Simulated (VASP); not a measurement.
# AgBiTe3Pb (Imm2) in VASP: single point with PBEsol

Aim: the single point of AgBiTe3Pb with PBEsol.

All numbers are computed with VASP 6.6.1; they aren't measurements. Logs are shortened: lines on timing, memory, paths and dates and some standing lists are left out, and cuts for length are marked.

## 1. The cell of the first run

It takes space group Imm2 (No. 44, orthorhombic). The conventional cell has a = 4.485 Å, b = 6.377 Å, c = 13.403 Å, α = 90.00°, β = 90.00°, γ = 90.00°. Ag (site symmetry mm2) has 6 Te at 3.05 to 3.19 Å within 4.0 Å. Within 4.1 Å of Bi (site symmetry mm2) lie 6 Te at 3.15 to 3.20 Å. Within 4.1 Å of Te (site symmetry mm2) lie 2 Bi at 3.15 Å and 2 Ag at 3.19 Å and 2 Pb at 3.29 Å. Te (site symmetry mm2) has 2 Ag at 3.10 Å and 2 Bi at 3.19 Å and 2 Pb at 3.19 Å within 4.1 Å. Te (site symmetry mm2) has 2 Ag at 3.05 Å and 2 Bi at 3.20 Å and 2 Pb at 3.23 Å within 4.0 Å. Pb (site symmetry mm2) has 6 Te at 3.19 to 3.29 Å within 4.2 Å.

## 2. Single point, PBEsol

INCAR reads:

```
SYSTEM = AgBiTe3Pb
PREC     = Accurate       ! precision mode
ENCUT    = 500            ! plane-wave cutoff, eV
EDIFF    = 1E-6           ! SCF threshold, eV
ISMEAR   = 0              ! smearing method
SIGMA    = 0.1            ! smearing width, eV
LREAL    = .FALSE.        ! projectors in reciprocal space
LASPH    = .TRUE.         ! aspherical terms in the spheres
NELM     = 120            ! most SCF steps
ALGO     = Normal         ! electronic algorithm
ISIF     = 2              ! what is computed and relaxed
LWAVE    = .FALSE.        ! write WAVECAR
LCHARG   = .FALSE.        ! write CHGCAR
GGA      = PS             ! functional
NBANDS   = 38             ! bands
GGA_COMPAT= .FALSE.
```

KPOINTS reads:

```
Automatic mesh
0
G
  6 6 6
  0 0 0
```

POSCAR reads:

```
AgBiTe3Pb
1.0
   -2.2426870000      3.1884960000      6.7013470000
    2.2426870000     -3.1884960000      6.7013470000
    2.2426870000      3.1884960000     -6.7013470000
Ag Bi Te Pb
1 1 3 1
Direct
    0.0001350000      0.0001350000      0.0000000000
    0.6713930000      0.6713930000      0.0000000000
    0.5068830000      0.0068830000      0.5000000000
    0.8406360000      0.3406360000      0.5000000000
    0.1538900000      0.6538900000      0.5000000000
    0.3270610000      0.3270610000      0.0000000000
```

Potentials or basis: VASP PAW PBE potentials, release 64 (Ag, Bi_d, Te, Pb_d).

Run with:

```
$ cat potpaw_PBE.64/Ag/POTCAR potpaw_PBE.64/Bi_d/POTCAR potpaw_PBE.64/Te/POTCAR potpaw_PBE.64/Pb_d/POTCAR > POTCAR
$ mpirun -np 1 vasp_std > vasp.out
```

OUTCAR:

```text
SYSTEM = AgBiTe3Pb
   PREC = Accurate
   ENCUT = 500
   EDIFF = 1E-6
   ISMEAR = 0
   LREAL = .FALSE.
   LASPH = .TRUE.
   NELM = 120
   ISIF = 2
   GGA = PS

 ion  position               nearest neighbor table
   1  0.000  0.000  0.000-   5 3.05   5 3.05   4 3.10   4 3.10   3 3.19   3 3.19
   2  0.671  0.671  0.000-   3 3.15   3 3.15   4 3.19   4 3.19   5 3.20   5 3.20
   3  0.507  0.007  0.500-   2 3.15   2 3.15   1 3.19   1 3.19   6 3.29   6 3.29
   4  0.841  0.341  0.500-   1 3.10   1 3.10   2 3.19   2 3.19   6 3.19   6 3.19
   5  0.154  0.654  0.500-   1 3.05   1 3.05   2 3.20   2 3.20   6 3.23   6 3.23
   6  0.327  0.327  0.000-   4 3.19   4 3.19   5 3.23   5 3.23   3 3.29   3 3.29

  LATTYP: Found a body centered orthorhombic cell.
 ALAT       =     4.4853740000
 B/A-ratio  =     1.4217302727
 C/A-ratio  =     2.9880883958

  Lattice vectors:

 A1 = (  -2.2426870000,   3.1884960000,   6.7013470000)
 A2 = (   2.2426870000,  -3.1884960000,   6.7013470000)
 A3 = (   2.2426870000,   3.1884960000,  -6.7013470000)

Analysis of symmetry for initial positions (statically):
=====================================================================
 Subroutine PRICEL returns:
 Original cell was already a primitive cell.

 Routine SETGRP: Setting up the symmetry group for a
 body centered orthorhombic supercell.

 Subroutine GETGRP returns: Found  4 space group operations
 (whereof  4 operations were pure point group operations)
 out of a pool of  8 trial point group operations.

The static configuration has the point symmetry C_2v.

Analysis of symmetry for dynamics (positions and initial velocities):
=====================================================================
 Subroutine PRICEL returns:
 Original cell was already a primitive cell.

 Routine SETGRP: Setting up the symmetry group for a
 body centered orthorhombic supercell.

 Subroutine GETGRP returns: Found  4 space group operations
 (whereof  4 operations were pure point group operations)
 out of a pool of  8 trial point group operations.

The dynamic configuration has the point symmetry C_2v.

 Subroutine INISYM returns: Found  4 space group operations
 (whereof  4 operations are pure point group operations),
 and found     1 'primitive' translations

----------------------------------------------------------------------------------------

                                     Primitive cell

  volume of cell :     191.6799

  direct lattice vectors                    reciprocal lattice vectors
    -2.242687000  3.188496000  6.701347000     0.000000000  0.156813745  0.074611865
     2.242687000 -3.188496000  6.701347000     0.222946849  0.000000000  0.074611865
     2.242687000  3.188496000 -6.701347000     0.222946849  0.156813745  0.000000000

  length of vectors
     7.752690071  7.752690071  7.752690071     0.173659095  0.235100464  0.272572648

  position of ions in fractional coordinates (direct lattice)
     0.000135000  0.000135000  0.000000000
     0.671393000  0.671393000  0.000000000
     0.506883000  0.006883000  0.500000000
     0.840636000  0.340636000  0.500000000
     0.153890000  0.653890000  0.500000000
     0.327061000  0.327061000  0.000000000

  ion indices of the primitive-cell ions
   primitive index   ion index
                 1           1
                 2           2
                 3           3
                 4           4
                 5           5
                 6           6

----------------------------------------------------------------------------------------

 KPOINTS: Automatic mesh

Automatic generation of k-mesh.
 Grid dimensions read from file:
 generate k-points for:    6    6    6

 Generating k-lattice:

  Cartesian coordinates                     Fractional coordinates (reciprocal lattice)
     0.000000000  0.026135624  0.012435311     0.166666667  0.000000000 -0.000000000
     0.037157808  0.000000000  0.012435311     0.000000000  0.166666667 -0.000000000
     0.037157808  0.026135624  0.000000000     0.000000000  0.000000000  0.166666667

  Length of vectors
     0.028943182  0.039183411  0.045428775

  Shift w.r.t. Gamma in fractional coordinates (k-lattice)
     0.000000000  0.000000000  0.000000000

 Subroutine IBZKPT returns following result:
 ===========================================

 Found     46 irreducible k-points:

 Following reciprocal coordinates:
            Coordinates               Weight
  0.000000  0.000000  0.000000      1.000000
  0.166667 -0.000000  0.000000      4.000000
  0.333333  0.000000  0.000000      4.000000
  0.500000  0.000000 -0.000000      2.000000
  0.000000  0.166667 -0.000000      4.000000
  0.166667  0.166667  0.000000      8.000000
[... 16 lines left out ...]
 -0.166667  0.166667  0.166667      2.000000
  0.166667  0.333333  0.166667      4.000000
 [... further k-points ...]
   k-points           NKPTS =     46   k-points in BZ     NKDIM =     46   number of bands    NBANDS=     38
   number of dos      NEDOS =    301   number of ions     NIONS =      6
   total plane-waves  NPLWV = 216000
   dimension x,y,z NGX =    60 NGY =   60 NGZ =   60
   dimension x,y,z NGXF=   120 NGYF=  120 NGZF=  120
   ions per type =               1   1   3   1
   NGX,Y,Z   is equivalent  to a cutoff of  12.87, 12.87, 12.87 a.u.
   NGXF,Y,Z  is equivalent  to a cutoff of  25.73, 25.73, 25.73 a.u.
 SYSTEM =  AgBiTe3Pb
   PREC   = accura    normal or accurate (medium, high low for compatibility)
   ISTART =      0    job   : 0-new  1-cont  2-samecut
   ICHARG =      2    charge: 1-file 2-atom 10-const
   ISPIN  =      1    spin polarized calculation?
   LNONCOLLINEAR =      F non collinear calculations
   LSORBIT =      F    spin-orbit coupling
   LASPH  =      T    aspherical Exc in radial PAW
   ENCUT  =  500.0 eV  36.75 Ry    6.06 a.u.  14.13 14.13 14.13*2*pi/ulx,y,z
   NELM   =    120;   NELMIN=  2; NELMDL= -5     # of ELM steps
   EDIFF  = 0.1E-05   stopping-criterion for ELM
   LREAL  =      F    real-space projection
   EDIFFG = 0.1E-04   stopping-criterion for IOM
   NSW    =      0    number of steps for IOM
   IBRION =     -1    ionic relax: 0-MD 1-quasi-New 2-CG
   NFREE  =      0    steps in history (QN), initial steepest desc. (CG)
   ISIF   =      2    stress and relaxation
   ISYM   =      2    0-nonsym 1-usesym 2-fastsym
   POTIM  = 0.5000    time-step for ionic-motion
   TEBEG  =    0.0;   TEEND  =   0.0 temperature during run
   PSTRESS=    0.0 pullay stress
   NELECT =      58.0000    total number of electrons
   NUPDOWN=      -1.0000    fix difference up-down
   EMIN   =  10.00;   EMAX   =-10.00  energy-range for DOS
   EFERMI =   0.00;   METHOD = LEGACY
   ISMEAR =     0;   SIGMA  =   0.10  broadening in eV -4-tet -1-fermi 0-gaus
   EFERMI_NEDOS =   21; number of points for ismear=-14 and -15
   IALGO  =     38    algorithm
   IMIX   =      4    mixing-type and parameters
     AMIX     =   0.40;   BMIX     =  1.00
     AMIX_MAG =   1.60;   BMIX_MAG =  1.00
  volume/ion in A,a.u.               =      31.95       215.59
  Fermi-wavevector in a.u.,A,eV,Ry     =   1.099070  2.076941 16.435218  1.207954
  Thomas-Fermi vector in A             =   2.235458
   LORBIT       =      0    0 simple, 1 ext, 2 COOP (PROOUT), +10 PAW based schemes
   GGA     = PS    functional components
   LHFCALC =     F    Hartree Fock is set to
   AEXX    =    0.0000 exact exchange contribution
   IVDW    =     0    specifies the selected vdW correction
   LEPSILON=     F    determine dielectric tensor
   LRPA    =     F    only Hartree local field effects (RPA)
 non-spin polarized calculation
 Gauss-broadening in eV      SIGMA  =   0.10
  energy-cutoff  :      500.00
  volume of cell :      191.68
 maximum number of plane-waves:      4900
 NGX is ok and might be reduce to    60
   NGX = 29   NGY = 29   NGZ = 29

 number of electron      58.0000004 magnetization

 Free energy of the ion-electron system (eV)
  ---------------------------------------------------
  ext. energy  EPLUGINS =         0.00000000
  ---------------------------------------------------
  free energy    TOTEN  =       -23.14701823 eV

  energy without entropy =      -23.14260020  energy(sigma->0) =      -23.14480921

 E-fermi :   5.5887     XC(G=0):  -9.6219

 val. band max:        5.5439577554   @ k =   0.5000  -0.1667   0.1667
 cond. band min:       5.7947760369   @ k =   0.5000   0.3333   0.0000
 fundamental gap:      0.2508182815
 Fermi energy:         5.5886658620

 k-point     1 :       0.0000    0.0000    0.0000
  band No.  band energies     occupation
      1     -17.4513      2.00000
      2     -17.4376      2.00000
      3     -17.4355      2.00000
      4     -17.4342      2.00000
      5     -17.4328      2.00000
      6     -11.2128      2.00000
[... 30 lines left out ...]
     37      10.7827      0.00000
     38      11.2028      0.00000

 k-point     2 :       0.1667   -0.0000    0.0000
  band No.  band energies     occupation
      1     -17.4512      2.00000
      2     -17.4375      2.00000
      3     -17.4355      2.00000
      4     -17.4342      2.00000
      5     -17.4328      2.00000
      6     -11.2110      2.00000
[... 30 lines left out ...]
     37      10.3926      0.00000
     38      11.1879      0.00000

 k-point     3 :       0.3333    0.0000    0.0000
  band No.  band energies     occupation
      1     -17.4510      2.00000
      2     -17.4375      2.00000
      3     -17.4355      2.00000
      4     -17.4341      2.00000
      5     -17.4329      2.00000
      6     -11.2073      2.00000
[... 30 lines left out ...]
     37       9.9961      0.00000
     38      11.0145      0.00000

 k-point     4 :       0.5000    0.0000   -0.0000
  band No.  band energies     occupation
      1     -17.4509      2.00000
      2     -17.4375      2.00000
      3     -17.4356      2.00000
      4     -17.4341      2.00000
      5     -17.4329      2.00000
      6     -11.2055      2.00000
[... 30 lines left out ...]
     37      10.4109      0.00000
     38      10.5086      0.00000
[... 703 lines left out ...]
      4     -17.4348      2.00000
      5     -17.4285      2.00000
      6     -11.1956      2.00000
[... 30 lines left out ...]
     37      10.6885      0.00000
     38      11.4862      0.00000

 k-point    23 :      -0.1667    0.1667    0.1667
  band No.  band energies     occupation
      1     -17.4478      2.00000
      2     -17.4432      2.00000
      3     -17.4352      2.00000
      4     -17.4347      2.00000
      5     -17.4285      2.00000
      6     -11.2021      2.00000
[... 30 lines left out ...]
     37      10.3054      0.00000
     38      11.3683      0.00000

 k-point    24 :       0.1667    0.3333    0.1667
  band No.  band energies     occupation
      1     -17.4466      2.00000
      2     -17.4450      2.00000
      3     -17.4354      2.00000
      4     -17.4352      2.00000
      5     -17.4263      2.00000
      6     -11.2015      2.00000
[... 30 lines left out ...]
     37      10.2626      0.00000
     38      11.1943      0.00000

 [... further k-points ...]

------------------------ aborting loop because EDIFF is reached ----------------------------------------

  FORCE on cell =-STRESS in cart. coord.  units (eV):
  Direction    XX          YY          ZZ          XY          YZ          ZX
  --------------------------------------------------------------------------------------
  -------------------------------------------------------------------------------------
  Total       -3.3073548     -3.5987152     -3.4046665      0.0000000      0.0000000      0.0000000
  in kB      -27.6448809    -30.0802483    -28.4582718      0.0000000      0.0000000      0.0000000
  external PRESSURE =     -28.7278003 kB  Pullay stress =       0.0000000 kB

 VOLUME and BASIS-vectors are now :
 -----------------------------------------------------------------------------
  energy-cutoff  :      500.00
  volume of cell :      191.68
      direct lattice vectors                 reciprocal lattice vectors
    -2.242687000  3.188496000  6.701347000     0.000000000  0.156813745  0.074611865
     2.242687000 -3.188496000  6.701347000     0.222946849  0.000000000  0.074611865
     2.242687000  3.188496000 -6.701347000     0.222946849  0.156813745  0.000000000

 POSITION                                       TOTAL-FORCE (eV/Angst)
 -----------------------------------------------------------------------------------
      0.00000      0.00000      0.00181        -0.000000      0.000000     -0.003972
      0.00000      0.00000      8.99847        -0.000000     -0.000000     -0.033864
      0.00000      3.18850      0.09225         0.000000      0.000000      0.028880
      0.00000      3.18850      4.56544        -0.000000      0.000000      0.105111
      2.24269      0.00000      2.06254         0.000000     -0.000000     -0.079748
      0.00000      0.00000      4.38350         0.000000      0.000000     -0.016406
 -----------------------------------------------------------------------------------
    total drift:                               -0.000000      0.000000     -0.000393

  FREE ENERGIE OF THE ION-ELECTRON SYSTEM (eV)
  ---------------------------------------------------
  free  energy   TOTEN  =       -23.1470182256 eV

  energy  without entropy=      -23.1426001963  energy(sigma->0) =      -23.14480921
```

Wall time 14 min (1 thread of Intel Xeon 8259CL, shared host); peak memory 0.73 GiB.

What came out:

| Property | Result |
| --- | --- |
| Free energy | -23.1470 eV |
| Pressure | -2.9 GPa |
| Largest force | 0.105 eV/Å |
| Band gap on the k mesh | zero (band 29 reaches 5.54 eV, above the bottom of band 30 at 5.48 eV) |

Forces in eV/Å, atoms in the order of the input:
```
Ag   0.000  0.000 -0.004
Bi   0.000  0.000 -0.034
Te   0.000  0.000  0.029
Te   0.000  0.000  0.105
Te   0.000  0.000 -0.080
Pb   0.000  0.000 -0.016
```

Stress tensor (GPa, compression positive):
```
-2.76  0.00  0.00
 0.00 -3.01  0.00
 0.00  0.00 -2.85
```

Caveat: the PAW data sets were made with another functional, which shifts forces and pressure a little; spin-orbit coupling is left out, which moves the levels of the heavy elements.
